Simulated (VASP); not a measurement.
# CdAu (Pm-3m) in VASP: single point with PBEsol

Aim: the single point of CdAu with PBEsol.

All numbers are computed with VASP 6.6.1; they aren't measurements. Logs are shortened: lines on timing, memory, paths and dates and some standing lists are left out, and cuts for length are marked.

### Step 1. The cell of the first run

Symmetry: Pm-3m, No. 221, cubic system. The conventional cell has a = 3.340 Å, b = 3.340 Å, c = 3.340 Å, α = 90.00°, β = 90.00°, γ = 90.00°. Within 3.8 Å of Cd (site symmetry m-3m) lie 8 Au at 2.89 Å and 6 Cd at 3.34 Å. Au (site symmetry m-3m) has 8 Cd at 2.89 Å and 6 Au at 3.34 Å within 3.8 Å.

### Step 2. Single point, PBEsol

Contents of INCAR:

```
PREC = Accurate ; ENCUT = 500
EDIFF = 1E-6 ; ISMEAR = 0
SIGMA = 0.15 ; LREAL = False
LASPH = True ; NELM = 120
ALGO = Normal ; ISIF = 2
LWAVE = False ; LCHARG = True
GGA = PS ; LELF = True
LVHAR = True ; NBANDS = 18
GGA_COMPAT = False
```

Contents of KPOINTS:

```
regular mesh
0
Gamma
  16 16 16
```

Contents of POSCAR:

```
CdAu
1.0
    3.3400000000      0.0000000000      0.0000000000
    0.0000000000      3.3400000000      0.0000000000
    0.0000000000      0.0000000000      3.3400000000
Cd Au
1 1
Direct
    0.5000000000      0.5000000000      0.5000000000
    0.0000000000      0.0000000000      0.0000000000
```

Potentials or basis: VASP PAW PBE potentials, release 64 (Cd, Au).

Started as:

```bash
cat potpaw_PBE.64/Cd/POTCAR potpaw_PBE.64/Au/POTCAR > POTCAR
mpirun -np 1 vasp_std > vasp.out
```

OUTCAR:

```text
PREC = Accurate
   ENCUT = 500
   EDIFF = 1E-6
   ISMEAR = 0
   LREAL = False
   LASPH = True
   NELM = 120
   ISIF = 2
   GGA = PS

 ion  position               nearest neighbor table
   1  0.500  0.500  0.500-   2 2.89   2 2.89   2 2.89   2 2.89   2 2.89   2 2.89   2 2.89   2 2.89

   2  0.000  0.000  0.000-   1 2.89   1 2.89   1 2.89   1 2.89   1 2.89   1 2.89   1 2.89   1 2.89

  LATTYP: Found a simple cubic cell.
 ALAT       =     3.3400000000

  Lattice vectors:

 A1 = (   3.3400000000,   0.0000000000,   0.0000000000)
 A2 = (   0.0000000000,   3.3400000000,   0.0000000000)
 A3 = (   0.0000000000,   0.0000000000,   3.3400000000)

Analysis of symmetry for initial positions (statically):
=====================================================================
 Subroutine PRICEL returns:
 Original cell was already a primitive cell.

 Routine SETGRP: Setting up the symmetry group for a
 simple cubic supercell.

 Subroutine GETGRP returns: Found 48 space group operations
 (whereof 48 operations were pure point group operations)
 out of a pool of 48 trial point group operations.

The static configuration has the point symmetry O_h .

Analysis of symmetry for dynamics (positions and initial velocities):
=====================================================================
 Subroutine PRICEL returns:
 Original cell was already a primitive cell.

 Routine SETGRP: Setting up the symmetry group for a
 simple cubic supercell.

 Subroutine GETGRP returns: Found 48 space group operations
 (whereof 48 operations were pure point group operations)
 out of a pool of 48 trial point group operations.

The dynamic configuration has the point symmetry O_h .

 Subroutine INISYM returns: Found 48 space group operations
 (whereof 48 operations are pure point group operations),
 and found     1 'primitive' translations

----------------------------------------------------------------------------------------

                                     Primitive cell

  volume of cell :      37.2597

  direct lattice vectors                    reciprocal lattice vectors
     3.340000000  0.000000000  0.000000000     0.299401198  0.000000000  0.000000000
     0.000000000  3.340000000  0.000000000     0.000000000  0.299401198  0.000000000
     0.000000000  0.000000000  3.340000000     0.000000000  0.000000000  0.299401198

  length of vectors
     3.340000000  3.340000000  3.340000000     0.299401198  0.299401198  0.299401198

  position of ions in fractional coordinates (direct lattice)
     0.500000000  0.500000000  0.500000000
     0.000000000  0.000000000  0.000000000

  ion indices of the primitive-cell ions
   primitive index   ion index
                 1           1
                 2           2

----------------------------------------------------------------------------------------

 KPOINTS: regular mesh

Automatic generation of k-mesh.
 Grid dimensions read from file:
 generate k-points for:   16   16   16

 Generating k-lattice:

  Cartesian coordinates                     Fractional coordinates (reciprocal lattice)
     0.018712575  0.000000000  0.000000000     0.062500000  0.000000000  0.000000000
     0.000000000  0.018712575  0.000000000     0.000000000  0.062500000  0.000000000
     0.000000000  0.000000000  0.018712575     0.000000000  0.000000000  0.062500000

  Length of vectors
     0.018712575  0.018712575  0.018712575

  Shift w.r.t. Gamma in fractional coordinates (k-lattice)
     0.000000000  0.000000000  0.000000000

 Subroutine IBZKPT returns following result:
 ===========================================

 Found    165 irreducible k-points:

 Following reciprocal coordinates:
            Coordinates               Weight
  0.000000  0.000000  0.000000      1.000000
  0.062500  0.000000  0.000000      6.000000
  0.125000  0.000000  0.000000      6.000000
  0.187500  0.000000  0.000000      6.000000
  0.250000  0.000000  0.000000      6.000000
  0.312500  0.000000  0.000000      6.000000
[... 16 lines left out ...]
  0.437500  0.125000  0.000000     24.000000
  0.500000  0.125000  0.000000     12.000000
 [... further k-points ...]
   k-points           NKPTS =    165   k-points in BZ     NKDIM =    165   number of bands    NBANDS=     18
   number of dos      NEDOS =    301   number of ions     NIONS =      2
   total plane-waves  NPLWV =  13824
   dimension x,y,z NGX =    24 NGY =   24 NGZ =   24
   dimension x,y,z NGXF=    48 NGYF=   48 NGZF=   48
   ions per type =               1   1
   NGX,Y,Z   is equivalent  to a cutoff of  11.95, 11.95, 11.95 a.u.
   NGXF,Y,Z  is equivalent  to a cutoff of  23.89, 23.89, 23.89 a.u.
 SYSTEM =  unknown system
   PREC   = accura    normal or accurate (medium, high low for compatibility)
   ISTART =      0    job   : 0-new  1-cont  2-samecut
   ICHARG =      2    charge: 1-file 2-atom 10-const
   ISPIN  =      1    spin polarized calculation?
   LNONCOLLINEAR =      F non collinear calculations
   LSORBIT =      F    spin-orbit coupling
   LASPH  =      T    aspherical Exc in radial PAW
   ENCUT  =  500.0 eV  36.75 Ry    6.06 a.u.   6.09  6.09  6.09*2*pi/ulx,y,z
   NELM   =    120;   NELMIN=  2; NELMDL= -5     # of ELM steps
   EDIFF  = 0.1E-05   stopping-criterion for ELM
   LREAL  =      F    real-space projection
   EDIFFG = 0.1E-04   stopping-criterion for IOM
   NSW    =      0    number of steps for IOM
   IBRION =     -1    ionic relax: 0-MD 1-quasi-New 2-CG
   NFREE  =      0    steps in history (QN), initial steepest desc. (CG)
   ISIF   =      2    stress and relaxation
   ISYM   =      2    0-nonsym 1-usesym 2-fastsym
   POTIM  = 0.5000    time-step for ionic-motion
   TEBEG  =    0.0;   TEEND  =   0.0 temperature during run
   PSTRESS=    0.0 pullay stress
   NELECT =      23.0000    total number of electrons
   NUPDOWN=      -1.0000    fix difference up-down
   EMIN   =  10.00;   EMAX   =-10.00  energy-range for DOS
   EFERMI =   0.00;   METHOD = LEGACY
   ISMEAR =     0;   SIGMA  =   0.15  broadening in eV -4-tet -1-fermi 0-gaus
   EFERMI_NEDOS =   21; number of points for ismear=-14 and -15
   IALGO  =     38    algorithm
   IMIX   =      4    mixing-type and parameters
     AMIX     =   0.40;   BMIX     =  1.00
     AMIX_MAG =   1.60;   BMIX_MAG =  1.00
  volume/ion in A,a.u.               =      18.63       125.72
  Fermi-wavevector in a.u.,A,eV,Ry     =   1.393919  2.634126 26.436271  1.943011
  Thomas-Fermi vector in A             =   2.517519
   LORBIT       =      0    0 simple, 1 ext, 2 COOP (PROOUT), +10 PAW based schemes
   GGA     = PS    functional components
   LHFCALC =     F    Hartree Fock is set to
   AEXX    =    0.0000 exact exchange contribution
   IVDW    =     0    specifies the selected vdW correction
   LEPSILON=     F    determine dielectric tensor
   LRPA    =     F    only Hartree local field effects (RPA)
 non-spin polarized calculation
 Gauss-broadening in eV      SIGMA  =   0.15
  energy-cutoff  :      500.00
  volume of cell :       37.26
 maximum number of plane-waves:       968
   NGX = 13   NGY = 13   NGZ = 13

 number of electron      23.0000008 magnetization

 Free energy of the ion-electron system (eV)
  ---------------------------------------------------
  ext. energy  EPLUGINS =         0.00000000
  ---------------------------------------------------
  free energy    TOTEN  =        -5.46874525 eV

  energy without entropy =       -5.46247816  energy(sigma->0) =       -5.46561170

 E-fermi :   5.9528     XC(G=0): -12.1922

 val. band max:        5.9373992891   @ k =   0.3125   0.1250   0.1250
 cond. band min:       5.9775038780   @ k =   0.3125   0.1875   0.0000
 fundamental gap:      0.0401045889
 Fermi energy:         5.9528239290

 k-point     1 :       0.0000    0.0000    0.0000
  band No.  band energies     occupation
      1      -3.6559      2.00000
      2      -3.3953      2.00000
      3      -3.3953      2.00000
      4      -2.6656      2.00000
      5      -2.6656      2.00000
      6      -2.6656      2.00000
[... 10 lines left out ...]
     17      17.7589      0.00000
     18      22.2431      0.00000

 k-point     2 :       0.0625    0.0000    0.0000
  band No.  band energies     occupation
      1      -3.5931      2.00000
      2      -3.3855      2.00000
      3      -3.3728      2.00000
      4      -2.6700      2.00000
      5      -2.6700      2.00000
      6      -2.6602      2.00000
[... 10 lines left out ...]
     17      18.0157      0.00000
     18      22.1249      0.00000

 k-point     3 :       0.1250    0.0000    0.0000
  band No.  band energies     occupation
      1      -3.4180      2.00000
      2      -3.3573      2.00000
      3      -3.2963      2.00000
      4      -2.6824      2.00000
      5      -2.6824      2.00000
      6      -2.6448      2.00000
[... 10 lines left out ...]
     17      18.8446      0.00000
     18      21.8080      0.00000

 k-point     4 :       0.1875    0.0000    0.0000
  band No.  band energies     occupation
      1      -3.3143      2.00000
      2      -3.2585      2.00000
      3      -3.0516      2.00000
      4      -2.7007      2.00000
      5      -2.7007      2.00000
      6      -2.6215      2.00000
[... 10 lines left out ...]
     17      20.2044      0.00000
     18      21.4452      0.00000

 k-point     5 :       0.2500    0.0000    0.0000
  band No.  band energies     occupation
      1      -3.2622      2.00000
      2      -3.1461      2.00000
      3      -2.7221      2.00000
      4      -2.7221      2.00000
      5      -2.6303      2.00000
      6      -2.5935      2.00000
[... 10 lines left out ...]
     17      21.0076      0.00000
     18      21.1162      0.00000

 k-point     6 :       0.3125    0.0000    0.0000
  band No.  band energies     occupation
      1      -3.2084      2.00000
      2      -3.0398      2.00000
      3      -2.7432      2.00000
      4      -2.7432      2.00000
      5      -2.5652      2.00000
      6      -2.1084      2.00000
[... 10 lines left out ...]
     17      19.7130      0.00000
     18      20.3689      0.00000

 k-point     7 :       0.3750    0.0000    0.0000
  band No.  band energies     occupation
      1      -3.1614      2.00000
      2      -2.9501      2.00000
      3      -2.7608      2.00000
      4      -2.7608      2.00000
      5      -2.5407      2.00000
      6      -1.5319      2.00000
[... 10 lines left out ...]
     17      18.5695      0.00000
     18      19.1678      0.00000

 k-point     8 :       0.4375    0.0000    0.0000
  band No.  band energies     occupation
      1      -3.1293      2.00000
      2      -2.8901      2.00000
      3      -2.7724      2.00000
      4      -2.7724      2.00000
      5      -2.5242      2.00000
      6      -0.9999      2.00000
[... 10 lines left out ...]
     17      17.6359      0.00000
     18      17.9495      0.00000
[... 229 lines left out ...]
     17      19.7978      0.00000
     18      20.2830      0.00000

 k-point    20 :       0.2500    0.1250    0.0000
  band No.  band energies     occupation
      1      -3.2188      2.00000
      2      -3.0752      2.00000
      3      -2.9306      2.00000
      4      -2.7615      2.00000
      5      -2.6060      2.00000
      6      -2.2244      2.00000
[... 10 lines left out ...]
     17      19.0901      0.00000
     18      20.8947      0.00000

 k-point    21 :       0.3125    0.1250    0.0000
  band No.  band energies     occupation
      1      -3.1712      2.00000
      2      -2.9887      2.00000
      3      -2.9066      2.00000
      4      -2.7821      2.00000
      5      -2.6018      2.00000
      6      -1.7425      2.00000
[... 10 lines left out ...]
     17      18.7960      0.00000
     18      20.4434      0.00000

 k-point    22 :       0.3750    0.1250    0.0000
  band No.  band energies     occupation
      1      -3.1305      2.00000
      2      -2.9502      2.00000
      3      -2.8692      2.00000
      4      -2.7981      2.00000
      5      -2.6003      2.00000
      6      -1.1805      2.00000
[... 10 lines left out ...]
     17      18.6308      0.00000
     18      19.2315      0.00000

 k-point    23 :       0.4375    0.1250    0.0000
  band No.  band energies     occupation
      1      -3.1029      2.00000
      2      -2.9493      2.00000
      3      -2.8232      2.00000
      4      -2.8081      2.00000
      5      -2.6002      2.00000
      6      -0.6387      2.00000
[... 10 lines left out ...]
     17      18.0223      0.00000
     18      18.5062      0.00000

 k-point    24 :       0.5000    0.1250    0.0000
  band No.  band energies     occupation
      1      -3.0931      2.00000
      2      -2.9511      2.00000
      3      -2.8115      2.00000
      4      -2.8055      2.00000
      5      -2.6003      2.00000
      6      -0.3612      2.00000
[... 10 lines left out ...]
     17      17.0677      0.00000
     18      18.4568      0.00000

 [... further k-points ...]
[... 5 lines left out ...]
  --------------------------------------------------------------------------------------
  -------------------------------------------------------------------------------------
  Total       -0.4127654     -0.4127654     -0.4127654      0.0000000      0.0000000      0.0000000
  in kB      -17.7490254    -17.7490254    -17.7490254      0.0000000      0.0000000      0.0000000
  external PRESSURE =     -17.7490254 kB  Pullay stress =       0.0000000 kB

 VOLUME and BASIS-vectors are now :
 -----------------------------------------------------------------------------
  energy-cutoff  :      500.00
  volume of cell :       37.26
      direct lattice vectors                 reciprocal lattice vectors
     3.340000000  0.000000000  0.000000000     0.299401198  0.000000000  0.000000000
     0.000000000  3.340000000  0.000000000     0.000000000  0.299401198  0.000000000
     0.000000000  0.000000000  3.340000000     0.000000000  0.000000000  0.299401198

 POSITION                                       TOTAL-FORCE (eV/Angst)
 -----------------------------------------------------------------------------------
      1.67000      1.67000      1.67000         0.000000      0.000000      0.000000
      0.00000      0.00000      0.00000         0.000000      0.000000      0.000000
 -----------------------------------------------------------------------------------
    total drift:                                0.000000      0.000000     -0.000000

  FREE ENERGIE OF THE ION-ELECTRON SYSTEM (eV)
  ---------------------------------------------------
  free  energy   TOTEN  =        -5.4687452482 eV

  energy  without entropy=       -5.4624781569  energy(sigma->0) =       -5.46561170
```

It took 30 s on 1 thread of Intel Xeon (Emerald Rapids), shared host; peak memory 0.23 GiB.

What came out:

```yaml
Free_energy: -5.4687 eV
Pressure: -1.8 GPa
Band_gap_on_the_k_mesh: zero (an odd number of electrons rules out a gap without spin polarisation)
```

Caveat: the PAW data sets were made with another functional, which shifts forces and pressure a little; spin-orbit coupling is left out, which moves the levels of the heavy elements.

The gap in the log of VASP goes by the Fermi energy; the results here count the filled bands.